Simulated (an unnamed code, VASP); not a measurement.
# Al2O3: VASP beside the unnamed code

One calculation is typed for both programs; each brings its own data sets. How far apart do they land? The cell is taken from a series of runs on this material, whose earlier steps may have relaxed, scaled, displaced or heated it; both programs get it as it stands.

Main program and level: unnamed code; plane waves, with VASP 6.6.1 beside it; LDA.

## (1) The starting structure

The structure is trigonal, space group R-3 (No. 148). Conventional cell: a = 4.798 Å, b = 4.798 Å, c = 13.388 Å, α = 90.00°, β = 90.00°, γ = 120.00°. Nearest to Al lie 6 O at 1.91 Å. Nearest to Al lie 6 O at 1.92 Å. Nearest to Al lie 6 O at 1.83 to 2.00 Å. Nearest to O lie 4 Al at 1.83 to 2.00 Å. Farther neighbours and most contacts between anions are not listed.

## (2) the unnamed code: G0W0 gap, LDA

The unnamed code runs on its default PAW (the set named soft_2) files.

Quasiparticle shifts depend on high empty states and on the cores, so they are the hardest test of two PAW sets.

input.yaml reads:

```yaml
crystal:
  lattice:
    - [2.3988000139, 1.3849478338, 4.4627087]
    - [-2.3988000139, 1.3849478338, 4.4627087]
    - [0.0, -2.7698956675, 4.4627087]
  atoms:
    - { symbol: Al, position: [0.0, 0.0, 0.0] }
    - { symbol: Al, position: [0.5, 0.5, 0.5] }
    - { symbol: Al, position: [0.69319815, 0.69319815, 0.69319815] }
    - { symbol: Al, position: [0.30680185, 0.30680185, 0.30680185] }
    - { symbol: O, position: [0.39603771, 0.10797252, 0.72036147] }
    - { symbol: O, position: [0.89202748, 0.27963853, 0.60396229] }
    - { symbol: O, position: [0.27963853, 0.60396229, 0.89202748] }
    - { symbol: O, position: [0.72036147, 0.39603771, 0.10797252] }
    - { symbol: O, position: [0.10797252, 0.72036147, 0.39603771] }
    - { symbol: O, position: [0.60396229, 0.89202748, 0.27963853] }
kpoints:
  mp_grid: { grid: [2, 2, 2] }
hamiltonian:
  xc: lda
scf:
  occupations: { method: fixed }
gw:
  n_empty_bands: 58
  ecut_chi: 114.29
  qp_bands: [v2, c2]
  qp_kpoints: [[0.0, 0.0, 0.0]]
  screening: { model: contour_deformation }
```

Run with:

```console
$ dft run input.yaml --threads 4 --pin off --max-ram 7372MiB --backend cpu --events-out ev --progress --plain --runs-dir out
```

Numbers of over 12 decimals in the logs are rounded to 6 here.

The log of the run:

```text
Engine: dft, aarch64-unknown-linux-gnu
Pseudopotentials: kind: paw
Pseudopotential: Al, paw, valence charge 3, recommended cutoff 420 eV (normal), Al.paw
Pseudopotential: O, paw, valence charge 6, recommended cutoff 420 eV (normal), O.paw
Functional definition: SPW92
  exchange = slater_x
  correlation = pw_c
Crystal: 10 atoms, lattice volume = 88.956 Å³
Basis set: ecut = 420 eV, 1725 PW (Γ)
Bands: 34, of which v1, the nominal top of the filled ones, is band 24 counted from 1 (23 counted from 0)
Symmetry: 6 space group operations
Space group: R-3 (ITA 148), of the structure as read, at distance tolerance 4.5e-5 Å
k-points: 4 of 8
Non-local potential: Al, projectors of the file, l = 0: 2, l = 1: 2, l = 2: 1
Non-local potential: O, projectors of the file, l = 0: 2, l = 1: 2, l = 2: 1
PAW form: soft (Blöchl's): semilocal exchange-correlation on the pseudo side does not see the compensation charge
PAW frozen core: Al, regenerated for the run's functional, and the local potential with it (the file was generated under x = pbe(κ = 0.804, μ = 0.219515), c = pbe(β = 0.066725))
PAW frozen core: O, regenerated for the run's functional, and the local potential with it (the file was generated under x = pbe(κ = 0.804, μ = 0.219515), c = pbe(β = 0.066725))
PAW one-centre angular grid: Al, 110 points (default); XC on 64 Gauss nodes
PAW one-centre angular grid: O, 110 points (default); XC on 64 Gauss nodes
Initial density: superposition of atomic densities (neutral atoms: chi_scale 0, normalization atom), corrected by the library's trained network
Initial wavefunctions: pseudopotential atomic-orbital guess
Functional: x = slater, c = lda
SCF iter   1: F=—  HF=-5399.037904 eV  |F-HF|=—  |Δ(HF+E_count)|=         —  Δρ=1.62e-2  dr2=2.03e-1  ethr=1.77e-3  ⟨swp⟩=5.5  Hψ=541  notcnv=0  defer=30
preconditioner: auto → Resta (q_TF=auto, 2.462 Å⁻¹)  ε∞=3.6  [insulator: Δε(μ)=5.846 eV  Ē_g=17.047 eV  n_scr=20 (ndim 8)  ℏωp=27.3 eV  f_vac=0.004  ε∞_Penn≈3.6]
SCF iter   2: F=—  HF=-5398.977332 eV  |F-HF|=—  |Δ(HF+E_count)|=   6.06e-2  Δρ=3.72e-3  dr2=5.27e-3  ethr=4.23e-4  ⟨swp⟩=2.2  Hψ=236  notcnv=0  defer=32
SCF iter   3: F=—  HF=-5398.975958 eV  |F-HF|=—  |Δ(HF+E_count)|=   1.37e-3  Δρ=1.84e-3  dr2=1.68e-3  ethr=1.10e-5  ⟨swp⟩=2.2  Hψ=176  notcnv=0  defer=32
SCF iter   4: F=—  HF=-5398.975366 eV  |F-HF|=—  |Δ(HF+E_count)|=   5.92e-4  Δρ=1.42e-4  dr2=1.61e-5  ethr=3.49e-6  ⟨swp⟩=3.0  Hψ=207  notcnv=0  defer=32
SCF iter   5: F=—  HF=-5398.975368 eV  |F-HF|=—  |Δ(HF+E_count)|=   2.04e-6  Δρ=3.68e-5  dr2=1.00e-6  ethr=3.35e-8  ⟨swp⟩=2.0  Hψ=186  notcnv=0  defer=30
SCF iter   6: F=-5398.975368 eV  HF=-5398.975368 eV  |F-HF|=1.23e-9  |Δ(HF+E_count)|=   4.78e-8  Δρ=4.02e-6  dr2=1.95e-8  ethr=2.08e-10  ⟨swp⟩=13.2  Hψ=677  notcnv=0
SCF 1 converged in 6 iterations: F = -5398.975368 eV  dr2 = 1.95e-8
  greatest PAW one-centre occupation: 0.854 electrons in one spin orbital (limit 2), on the O atom at site 9 (counted from 0), in its partial waves of l = 0
NSCF: frozen V_eff on 4 k-points
G₀W₀ screening: q 1/4
[... further progress lines ...]
NSCF: frozen V_eff on 1 k-points
NSCF: frozen V_eff on 1 k-points
[...]
SCF converged after 6 iterations
Free energy (F): -5398.975368 eV
Harris-Foulkes:  -5398.975368 eV  (|F-HF|=1.23e-9)
Internal energy: -5398.975368 eV  (E = F + TS)
E sigma→0 (E₀):  -5398.975368 eV
Fermi energy:    6.614302 eV
--- Per-component energies (eV) ---
  E_band       = 19.201479
  E_kinetic    = 1176.018973
  E_local      = -2143.923223  (includes V_loc(G=0)·N_el)
  E_nonlocal   = 338.600439
  E_hartree    = 790.778177
  E_xc         = -603.756139
  E_vxc        = -691.570719  (∫ρ·V_xc dr)
  E_paw        = -2660.143183  (= ΣΔE_a)
  E_vpaw       = -241.496819  (= ΣTr[D̂ρ^β])
  E_aug_tail   = 0.015465  (compensation charges beyond the density's cutoff)
  E_ewald      = -2297.370271
  E_core_change = 0.804395  (= ΣΔE_core)
  E_smearing   = -0.000000  (= −TS)
  E_closure    = 0.000000  (closes the sum)
  Σ components = -5398.975368   (vs F -5398.975368, Δ=0.00e0)
--- Band table (eV) ---
  k-point 0: bands = [... 20 lower, 5.8518, 6.5846, 6.6143, 6.6143, 12.6100, 15.4769, 17.2816, 18.1254, ... 6 higher]
  k-point 1: bands = [... 20 lower, 5.6326, 5.7326, 6.4039, 6.4058, 15.5979, 15.7293, 15.9537, 16.1411, ... 6 higher]
  k-point 2: bands = [... 20 lower, 5.7424, 5.8585, 6.1873, 6.2341, 15.7848, 15.7875, 16.4307, 16.8294, ... 6 higher]
  k-point 3: bands = [... 20 lower, 5.8168, 5.8168, 6.5634, 6.5634, 14.8105, 14.8382, 16.9696, 17.9109, ... 6 higher]
--- G₀W₀: contour deformation, 5 samples at zero and on the imaginary axis and 1 off it, 8 q-points, 58 empty bands' worth ---
  eigenvalues of the whole cell's RPA ε∞ on this k-mesh (on a slab, of 1 + 4πα/V) = 3.0085, 3.1969, 3.1969; static W/v taken at q = 0 is 0.318696
  bands read: the sum over 82 bands ends inside a degenerate multiplet in 1 slot, whose members it reads at an even weight; the widest, k=0: bands 82 to 83 (counted from 1) at 1/2 each
    ik  band        ε_KS         Σx   Σc(E_QP)       V_xc       Z   E_QP_lin       E_QP  E_QP is
     0    23      6.6143   -26.9082     4.9125   -21.3575  0.8042     5.9731     5.9761  root
     0    24      6.6143   -26.9082     4.9125   -21.3575  0.8042     5.9731     5.9761  root
     0    25     12.6100   -10.7021    -3.6085   -16.3333  0.8464    14.6580    14.6327  root
     0    26     15.4769    -8.0680    -3.9327   -14.2266  0.8486    17.7377    17.7027  root
```

Run time: 1.7 s. Hardware: 4 threads of Arm Neoverse V1, shared host; peak memory 0.33 GiB.

## (3) VASP: G0W0 gap, LDA

The same cell, functional (in two slightly different forms) and mesh now go to VASP, with its own data sets.

Lines of VASP's logs that name or quote its potential files are left out.

The run reads the wave functions of an earlier VASP run, which isn't shown here.

INCAR reads:

```
SYSTEM = Al2O3
PREC = Accurate
ENCUT = 440
ISMEAR = 0
SIGMA = 0.01
LREAL = .FALSE.
GGA = CA
NBANDS = 82
ALGO = EVGW0
NELMGW = 1
ENCUTGW = 114.29
NOMEGA = 64
PRECFOCK = Fast
NBANDSGW = 32
LWAVE = .FALSE.
LCHARG = .FALSE.
```

POSCAR reads:

```
Al2O3
1.0
    2.3988000139      1.3849478338      4.4627087000
   -2.3988000139      1.3849478338      4.4627087000
    0.0000000000     -2.7698956675      4.4627087000
Al O
4 6
Direct
    0.0000000000      0.0000000000      0.0000000000
    0.5000000000      0.5000000000      0.5000000000
    0.6931981500      0.6931981500      0.6931981500
    0.3068018500      0.3068018500      0.3068018500
    0.3960377100      0.1079725200      0.7203614700
    0.8920274800      0.2796385300      0.6039622900
    0.2796385300      0.6039622900      0.8920274800
    0.7203614700      0.3960377100      0.1079725200
    0.1079725200      0.7203614700      0.3960377100
    0.6039622900      0.8920274800      0.2796385300
```

KPOINTS reads:

```
Automatic mesh
0
Gamma
2 2 2
0 0 0
```

The projector-augmented-wave data sets are Al_GW and O_GW (LDA family, release 64).

Run with:

```console
$ export OMP_NUM_THREADS=3
$ mpirun -np 1 vasp_std
```

The log of the run:

```text
[banner, memory and clock lines left out]
running    1 mpi-ranks, on    1 nodes
 distrk:  each k-point on    1 cores,    1 groups
 distr:  one band on    1 cores,    1 groups
 Offloading initialized ...    1 GPUs detected
 POSCAR found type information on POSCAR AlO
 POSCAR found :  2 types and      10 ions
|                                                                             |
|           W    W    AA    RRRRR   N    N  II  N    N   GGGG   !!!           |
|           W    W   A  A   R    R  NN   N  II  NN   N  G    G  !!!           |
|           W    W  A    A  R    R  N N  N  II  N N  N  G       !!!           |
|           W WW W  AAAAAA  RRRRR   N  N N  II  N  N N  G  GGG   !            |
|           WW  WW  A    A  R   R   N   NN  II  N   NN  G    G                |
|           W    W  A    A  R    R  N    N  II  N    N   GGGG   !!!           |
|                                                                             |
|     The default for ENCUTGWSOFT is different in this version of VASP.       |
|     please manually set ENCUTGWSOFT =114.29 in the INCAR file.              |
|                                                                             |

 LDA part: xc-table for (Slater(with rela. corr.)+CA(PZ))
 , standard interpolation
 found WAVECAR, reading the header
 POSCAR, INCAR and KPOINTS ok, starting setup
 FFT: planning ... GRIDC
 FFT: planning ... GRID_SOFT
 FFT: planning ... GRID
 reading WAVECAR
 the WAVECAR file was read successfully
 initial charge from wavefunction

 The Fermi energy was updated, please check that it is located mid-gap
 values below the HOMO (VB) or above the LUMO (CB) will cause erroneous energies
 E-fermi :   7.3003

 calculate exact exchange contribution
 the WAVEDER file was read successfully
energies w=
    0.000    0.000    0.670    0.000    1.339    0.000    2.005    0.000
    2.667    0.000    3.323    0.000    3.972    0.000    4.613    0.000
    5.247    0.000    5.872    0.000    6.489    0.000    7.097    0.000
    7.696    0.000    8.288    0.000    8.872    0.000    9.449    0.000
   10.021    0.000   10.587    0.000   11.149    0.000   11.707    0.000
   12.264    0.000   12.820    0.000   13.376    0.000   13.934    0.000
   14.494    0.000   15.060    0.000   15.631    0.000   16.210    0.000
   16.798    0.000   17.397    0.000   18.011    0.000   18.639    0.000
   19.286    0.000   19.954    0.000   20.646    0.000   21.365    0.000
   22.116    0.000   22.903    0.000   23.730    0.000   24.603    0.000
   25.530    0.000   26.518    0.000   27.576    0.000   28.714    0.000
   29.946    0.000   31.287    0.000   32.755    0.000   34.373    0.000
   36.169    0.000   38.178    0.000   40.444    0.000   43.023    0.000
   45.990    0.000   49.442    0.000   53.513    0.000   58.386    0.000
   64.328    0.000   71.730    0.000   81.201    0.000   93.740    0.000
  111.102    0.000  136.687    0.000  178.065    0.000  256.168    0.000
 responsefunction array rank=     253
 LDA part: xc-table for (Slater(with rela. corr.)+CA(PZ))
 , standard interpolation

 allocating  64 responsefunctions rank=   253
 shmem allocating  64 responsefunctions rank=   253
 response function shared by NCSHMEM nodes    1
 Doing            64  frequencies on each core in blocks of            64
NQ=   1    0.0000    0.0000    0.0000,
|.........|.........|.........|.........|.........|.........|.........|.........
 performed         43000 updates of chi_q(r,r)
 total number of BLAS operations         22.15 Gflops
NQ=   2    0.5000    0.0000    0.0000,
|.........|.........|.........|.........|.........|.........|.........|.........
 performed        107000 updates of chi_q(r,r)
 total number of BLAS operations         54.28 Gflops
NQ=   3    0.5000    0.5000    0.0000,
|.........|.........|.........|.........|.........|.........|.........|.........
 performed        171000 updates of chi_q(r,r)
 total number of BLAS operations         85.39 Gflops
NQ=   4    0.5000    0.5000    0.5000,
|.........|.........|.........|.........|.........|.........|.........|.........
 performed        214000 updates of chi_q(r,r)
 total number of BLAS operations        104.67 Gflops
 resolving degeneracies of screened two electron integrals

 calculate QP shifts <psi_nk| G(iteration)W_0 |psi_nk>: iteration 1
 entering main loop
```

Parts of OUTCAR (step 3):

```text
ion  position               nearest neighbor table
   1  0.000  0.000  0.000-   7 1.91   8 1.91   6 1.91   9 1.91   5 1.91  10 1.91
   2  0.500  0.500  0.500-   7 1.92   8 1.92   6 1.92   9 1.92   5 1.92  10 1.92
   3  0.693  0.693  0.693-   5 1.83   8 1.83   9 1.83  10 2.00   6 2.00   7 2.00
   4  0.307  0.307  0.307-  10 1.83   7 1.83   6 1.83   5 2.00   9 2.00   8 2.00
   5  0.396  0.108  0.720-   3 1.83   1 1.91   2 1.92   4 2.00
   6  0.892  0.280  0.604-   4 1.83   1 1.91   2 1.92   3 2.00
   7  0.280  0.604  0.892-   4 1.83   1 1.91   2 1.92   3 2.00
   8  0.720  0.396  0.108-   3 1.83   1 1.91   2 1.92   4 2.00
   9  0.108  0.720  0.396-   3 1.83   1 1.91   2 1.92   4 2.00
  10  0.604  0.892  0.280-   4 1.83   1 1.91   2 1.92   3 2.00

  LATTYP: Found a trigonal (rhomboedric) cell.
 ALAT       =     5.2524366679
 COS(alpha) =     0.5828459811

 Subroutine GETGRP returns: Found  6 space group operations
 (whereof  6 operations were pure point group operations)

The static configuration has the point symmetry S_6 .

 Found      4 irreducible k-points:

   k-points           NKPTS =      4   k-points in BZ     NKDIM =      8   number of bands    NBANDS=     82

   dimension x,y,z NGX =    36 NGY =   36 NGZ =   36
   dimension x,y,z NGXF=    72 NGYF=   72 NGZF=   72

   ENCUT  =  440.0 eV  32.34 Ry    5.69 a.u.   8.98  8.98  8.98*2*pi/ulx,y,z

   NELECT =      48.0000    total number of electrons

  energy-cutoff  :      440.00
  volume of cell :       88.96
      direct lattice vectors                 reciprocal lattice vectors
     2.398800014  1.384947834  4.462708700     0.208437551  0.120341476  0.074693052
    -2.398800014  1.384947834  4.462708700    -0.208437551  0.120341476  0.074693052
     0.000000000 -2.769895668  4.462708700     0.000000000 -0.240682952  0.074693052

 k-points in reciprocal lattice and weights: Automatic mesh
   0.00000000  0.00000000  0.00000000       0.125
   0.50000000  0.00000000  0.00000000       0.375
   0.50000000  0.50000000  0.00000000       0.375
   0.50000000  0.50000000  0.50000000       0.125

 E-fermi :   7.3003

 QP shifts <psi_nk| G(iteration)W_0 |psi_nk>: iteration 1
 for sc-GW calculations column KS-energies equals QP-energies in previous step
 and V_xc(KS)=  KS-energies - (<T + V_ion + V_H > + <T+V_H+V_ion>^1  + <V_x>^1)
 k-point   1 :       0.0000    0.0000    0.0000
  band No.  KS-energies  QP-energies   sigma(KS)   V_xc(KS)     V^pw_x(r,r')   Z            occupation Imag(sigma)
    ...
     21       3.5404       2.7795     -20.5085     -19.5562     -25.2996       0.7990       2.0000       0.0886
     22       4.2692       3.6396     -20.8307     -20.0459     -25.5440       0.8023       2.0000       0.0830
     23       4.2989       3.6530     -20.9155     -20.1097     -25.6555       0.8016       2.0000       0.0840
     24       4.2989       3.6530     -20.9155     -20.1097     -25.6555       0.8016       2.0000       0.0840
     25      10.3017      12.3132     -11.3228     -13.7073      -8.1063       0.8436       0.0000      -0.0560
     26      13.1448      15.3847      -9.5968     -12.2535      -6.0954       0.8431       0.0000      -0.0603
     27      14.9518      17.5519      -9.6181     -12.7232      -6.0215       0.8374       0.0000      -0.0660
     28      15.8106      18.0717      -9.3028     -12.0120      -5.7004       0.8346       0.0000      -0.0721
    ...

 k-point   2 :       0.5000    0.0000    0.0000
  band No.  KS-energies  QP-energies   sigma(KS)   V_xc(KS)     V^pw_x(r,r')   Z            occupation Imag(sigma)
    ...
     21       3.3155       2.5320     -20.3125     -19.3337     -25.0051       0.8004       2.0000       0.0866
     22       3.4168       2.6093     -20.0022     -18.9919     -24.7232       0.7992       2.0000       0.0892
     23       4.0918       3.3991     -20.7114     -19.8456     -25.5151       0.8001       2.0000       0.0860
     24       4.0942       3.4019     -20.6800     -19.8143     -25.4716       0.7996       2.0000       0.0866
     25      13.2809      15.5188     -10.6593     -13.3352      -7.2863       0.8364       0.0000      -0.0616
     26      13.4202      15.7158     -11.3559     -14.1154      -8.0747       0.8319       0.0000      -0.0617
     27      13.6250      16.0734     -10.3785     -13.2970      -6.8648       0.8389       0.0000      -0.0613
     28      13.8087      16.2414      -9.5831     -12.4687      -6.0914       0.8430       0.0000      -0.0600
    ...

 k-point   3 :       0.5000    0.5000    0.0000
  band No.  KS-energies  QP-energies   sigma(KS)   V_xc(KS)     V^pw_x(r,r')   Z            occupation Imag(sigma)
    ...
     21       3.4253       2.6511     -20.2152     -19.2495     -24.8787       0.8017       2.0000       0.0867
     22       3.5448       2.7683     -20.1423     -19.1717     -24.8712       0.8000       2.0000       0.0882
     23       3.8725       3.1489     -20.5514     -19.6470     -25.3102       0.8002       2.0000       0.0860
     24       3.9238       3.2061     -20.5985     -19.7003     -25.3876       0.7990       2.0000       0.0873
     25      13.4693      15.7165     -10.5777     -13.2712      -7.1991       0.8343       0.0000      -0.0624
     26      13.4716      15.7445      -9.5119     -12.2110      -6.0656       0.8421       0.0000      -0.0604
     27      14.1108      16.6551     -10.5144     -13.5516      -7.0132       0.8377       0.0000      -0.0617
     28      14.5012      16.8869     -10.2263     -13.0724      -6.6854       0.8382       0.0000      -0.0633
    ...

 k-point   4 :       0.5000    0.5000    0.5000
  band No.  KS-energies  QP-energies   sigma(KS)   V_xc(KS)     V^pw_x(r,r')   Z            occupation Imag(sigma)
    ...
     21       3.5026       2.7561     -20.6101     -19.6768     -25.3687       0.7998       2.0000       0.0881
     22       3.5026       2.7561     -20.6101     -19.6768     -25.3687       0.7998       2.0000       0.0881
     23       4.2471       3.5862     -20.8298     -20.0052     -25.5822       0.8015       2.0000       0.0843
     24       4.2471       3.5862     -20.8298     -20.0052     -25.5822       0.8015       2.0000       0.0843
     25      12.4881      14.8293     -11.2846     -14.0843      -7.8569       0.8362       0.0000      -0.0604
     26      12.5232      14.6438     -10.4345     -12.9599      -7.1366       0.8397       0.0000      -0.0584
     27      14.6298      17.2724      -9.5114     -12.6541      -5.9242       0.8408       0.0000      -0.0627
     28      15.5945      17.8452      -9.3836     -12.0839      -5.7857       0.8335       0.0000      -0.0720
    ...
```

## (4) Comparison

Known differences besides the potentials themselves: the two LDA forms differ slightly; fixed occupations in the unnamed code, narrow Gaussian smearing in VASP; the cutoff is 420 eV in the unnamed code and 440 eV in VASP; VASP's log shows a relativistic correction to its local exchange, the unnamed code's none; the unnamed code integrates over frequency by contour deformation, VASP on a grid of NOMEGA points; the unnamed code's G0W0 levels solve the quasiparticle equation, VASP's are linearised. Total energies have different zeros and are not compared.

The two programs side by side:

| quantity | unnamed code | VASP | difference |
| --- | --- | --- | --- |
| G0W0 gap on the mesh (eV) | 8.66 | 8.66 | 0.00 |
| Kohn-Sham gap under it (eV) | 6.00 | 6.00 | -0.01 |

## (5) Summary of results

| Item | Value |
| --- | --- |
| difference in G0W0 gap on the mesh (G0W0 gap, LDA) | -0.0036 eV |

In words: The difference in G0W0 gap on the mesh is -0.0036 eV (G0W0 gap, LDA). How closely two codes agree says nothing of how well the functional describes the real material.

[Lines on the potential files, build, host, timing and source positions are cut from VASP's logs without a mark.]

[Logs are printed without paths, hosts, clocks, repeated set-up lines and the standing remarks that a program may print on its own settings, such as how far it seeks lower states.]

[Hosts, paths, dates, database ids (printed as entryN), source tags and the programs' standing remarks are cut or masked in the printed files.]

[VASP runs that did not converge can be left out without a line of their own.]
